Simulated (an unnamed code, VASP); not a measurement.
# Li2O in two plane-wave programs, part 2 of 2

Wanted: the spread between two codes on one cell, functional and k mesh.  The cell comes out of the VASP series on this material, whose earlier steps may have relaxed, scaled or displaced it; both programs get it as it stands.

VASP 6.6.1 and the unnamed code.

So far. Step 4 (Side by side): The walks stopped with 0.04 GPa left in the unnamed code and 0.03 GPa in VASP; each walk ends within a tolerance, so the volume difference is uncertain by about these residues over the bulk modulus, most in soft cells.

## Step 6: VASP: band structure, r2SCAN-EpsX

Level of this step: r2SCAN-EpsX, exact-exchange share 1/2.927; plane waves and PAW (O, Li_sv) (VASP).

The same cell, functional, mesh and smearing now go to VASP, with its own data sets and cutoff.

Contents of INCAR:

```
SYSTEM = Li2O
PREC = Accurate
ENCUT = 580
EDIFF = 1E-06
NELM = 100
ISMEAR = 0
SIGMA = 0.03
LREAL = .FALSE.
ALGO = Normal
LHFCALC = .TRUE.
AEXX = 0.342
METAGGA = R2SCAN
LASPH = .TRUE.
NBANDS = 12
PRECFOCK = Fast
HFRCUT = -1
LORBIT = 11
LWAVE = .FALSE.
LCHARG = .FALSE.
KPAR = 4
```

Contents of POSCAR:

```
Li2O
1.0
    0.0000000000      2.3100000000      2.3100000000
    2.3100000000      0.0000000000      2.3100000000
    2.3100000000      2.3100000000      0.0000000000
O Li
1 2
Direct
    0.0000000000      0.0000000000      0.0000000000
    0.7500000000      0.7500000000      0.7500000000
    0.2500000000      0.2500000000      0.2500000000
```

Contents of KPOINTS:

```
Automatic mesh
0
Gamma
5 5 5
0 0 0
```

Contents of KPOINTS_OPT:

```
Line mode
10
Line-mode
Reciprocal
  0.00000000   0.00000000   0.00000000 GAMMA
  0.50000000   0.00000000   0.50000000 X

  0.50000000   0.00000000   0.50000000 X
  0.50000000   0.25000000   0.75000000 W

  0.50000000   0.25000000   0.75000000 W
  0.37500000   0.37500000   0.75000000 K

  0.37500000   0.37500000   0.75000000 K
  0.00000000   0.00000000   0.00000000 GAMMA

  0.00000000   0.00000000   0.00000000 GAMMA
  0.50000000   0.50000000   0.50000000 L

  0.50000000   0.50000000   0.50000000 L
  0.62500000   0.25000000   0.62500000 U

  0.62500000   0.25000000   0.62500000 U
  0.50000000   0.25000000   0.75000000 W

  0.50000000   0.25000000   0.75000000 W
  0.50000000   0.50000000   0.50000000 L

  0.50000000   0.50000000   0.50000000 L
  0.37500000   0.37500000   0.75000000 K

  0.62500000   0.25000000   0.62500000 U
  0.50000000   0.00000000   0.50000000 X
```

Potentials, in the order of the species: O and Li_sv (PBE family, release 64).

Launch:

```bash
mpirun -np 4 vasp_std
```

Numbers of over 12 decimals in the logs are rounded to 6 here.

What it wrote:

```text
[banner, memory and clock lines left out]
running    4 mpi-ranks, on    1 nodes
[...]
|                                                                             |
|               ----> ADVICE to this user running VASP <----                  |
|                                                                             |
|     You enforced a specific xc type in the INCAR file but a different       |
|     [... a line on the potential file left out ...]
|     I HOPE YOU KNOW WHAT YOU ARE DOING!                                     |
|                                                                             |

 LDA part: xc-table for (None), standard interpolation
 found WAVECAR, reading the header
 POSCAR, INCAR and KPOINTS ok, starting setup
[...]
HFRCUT set to (new)   9.027395
 reading WAVECAR
 the WAVECAR file was read successfully
 initial charge from wavefunction
 entering main loop
       N       E                     dE             d eps       ncg     rms          rms(c)
[...]
DAV:  17    -0.204311186026E+02   -0.12274E-05   -0.72888E-09   120   0.841E-04    0.191E-04
DAV:  18    -0.204311193104E+02   -0.70778E-06   -0.36941E-09   120   0.571E-04
   1 F= -.20431119E+02 E0= -.20431119E+02  d E =-.344518E-19
 Start KPOINTS_OPT (optional k-point list driver)
k-point batch [1-10\100]
       N       E                     dE             ncg
DAV:   1    -0.164500451514E+04   -0.43222E+04      240
DAV:   2    -0.235647261594E+04   -0.71147E+03      292
DAV:   3    -0.242147278425E+04   -0.65000E+02      404
DAV:   4    -0.242387025220E+04   -0.23975E+01      316
DAV:   5    -0.242389769308E+04   -0.27441E-01      312
DAV:   6    -0.242389806343E+04   -0.37035E-03      316
DAV:   7    -0.242389806714E+04   -0.37162E-05      284
DAV:   8    -0.242389806719E+04   -0.43965E-07      208
[...]
k-point batch [91-100\100]
       N       E                     dE             ncg
DAV:   1    -0.175767119171E+04   -0.72872E+04      240
DAV:   2    -0.239182895587E+04   -0.63416E+03      280
DAV:   3    -0.246625289269E+04   -0.74424E+02      456
DAV:   4    -0.246732419694E+04   -0.10713E+01      284
DAV:   5    -0.246733290500E+04   -0.87081E-02      280
DAV:   6    -0.246733300623E+04   -0.10124E-03      296
DAV:   7    -0.246733300807E+04   -0.18318E-05      304
DAV:   8    -0.246733300810E+04   -0.29450E-07      236
```

From OUTCAR (step 6):

```text
 POSITION                                       TOTAL-FORCE (eV/Angst)
 -----------------------------------------------------------------------------------
      0.00000      0.00000      0.00000        -0.000000      0.000000     -0.000000
      3.46500      3.46500      3.46500        -0.000000     -0.000000     -0.000000
      1.15500      1.15500      1.15500         0.000000      0.000000      0.000000
 -----------------------------------------------------------------------------------
    total drift:                                0.000000      0.000000      0.000000

  FREE ENERGIE OF THE ION-ELECTRON SYSTEM (eV)
  ---------------------------------------------------
  free  energy   TOTEN  =       -20.4311193104 eV

  energy  without entropy=      -20.4311193104  energy(sigma->0) =      -20.43111931

[... 3 further parts left out ...]
[key lines of the parts left out:]
E-fermi :  -0.9167
```

## Step 7: Comparison

What differs besides the data sets and the points named for the pairs above, as far as they apply: exact exchange at q = 0 is treated differently, which shows on coarse meshes; VASP keeps PBE cores, the unnamed code makes them for the functional; the cutoff is 500 eV in the unnamed code and 580 eV in VASP; VASP takes a coarser grid for exact exchange (PRECFOCK = Fast). Total energies have different zeros and are not compared.

The two programs side by side:

```
                     quantity  unnamed  VASP  difference
gap over the path points (eV)   8.537  8.528      +0.009
```

Levels at points of the path, from each program's valence-band top (eV; 3 filled, then empty):

```
k (reciprocal lattice)                        unnamed                           VASP
     0.000 0.000 0.000      0.00 0.00 0.00 8.88 16.20      0.00 0.00 0.00 8.94 16.27
     0.500 0.000 0.500   -1.84 -1.50 -1.50 8.54 18.16   -1.81 -1.49 -1.49 8.53 18.21
     0.500 0.222 0.722  -1.89 -1.70 -1.64 10.74 14.77  -1.89 -1.68 -1.62 10.73 14.81
     0.403 0.347 0.750  -2.14 -1.72 -1.22 10.28 15.76  -2.13 -1.70 -1.21 10.27 15.81
     0.125 0.125 0.250   -1.09 -0.46 -0.09 9.94 16.05   -1.08 -0.45 -0.09 9.99 16.11
     0.278 0.278 0.278  -1.93 -0.30 -0.30 10.76 15.87  -1.92 -0.30 -0.30 10.80 15.94
     0.556 0.389 0.556  -2.82 -0.92 -0.71 12.12 14.41  -2.80 -0.91 -0.70 12.12 14.49
     0.583 0.250 0.667  -2.12 -1.72 -1.26 10.36 15.56  -2.11 -1.70 -1.26 10.35 15.61
     0.500 0.306 0.694  -2.23 -1.55 -1.34 11.04 14.60  -2.22 -1.53 -1.33 11.03 14.64
     0.486 0.486 0.528  -3.02 -0.52 -0.51 13.15 13.95  -3.00 -0.52 -0.50 13.16 14.04
```

Among the levels compared (up to four filled and three empty ones at each point), filled levels agree within 30 meV and empty ones within 94 meV.

## Step 8: Results

| Property | Result |
| --- | --- |
| difference in volume (relaxation of cell and atoms, LDA) | 0.55 % |
| difference in gap over the path points (band structure, r2SCAN-EpsX) | 0.0091 eV |

The difference in volume is 0.55 % (relaxation of cell and atoms, LDA), within the 1.2 % picked in this series as the mark of a large difference, as far as the stopping tolerances let one tell. Differences of this kind measure data sets and numerical settings, not the functional's error against experiment.

[Lines on the potential files, build, host, timing and source positions are cut from VASP's logs without a mark.]

[Logs are printed without paths, hosts, clocks, repeated set-up lines and the standing remarks that a program may print on its own settings, such as how far it seeks lower states.]

[Hosts, paths, dates, database ids (printed as entryN), source tags and the programs' standing remarks are cut or masked in the printed files.]
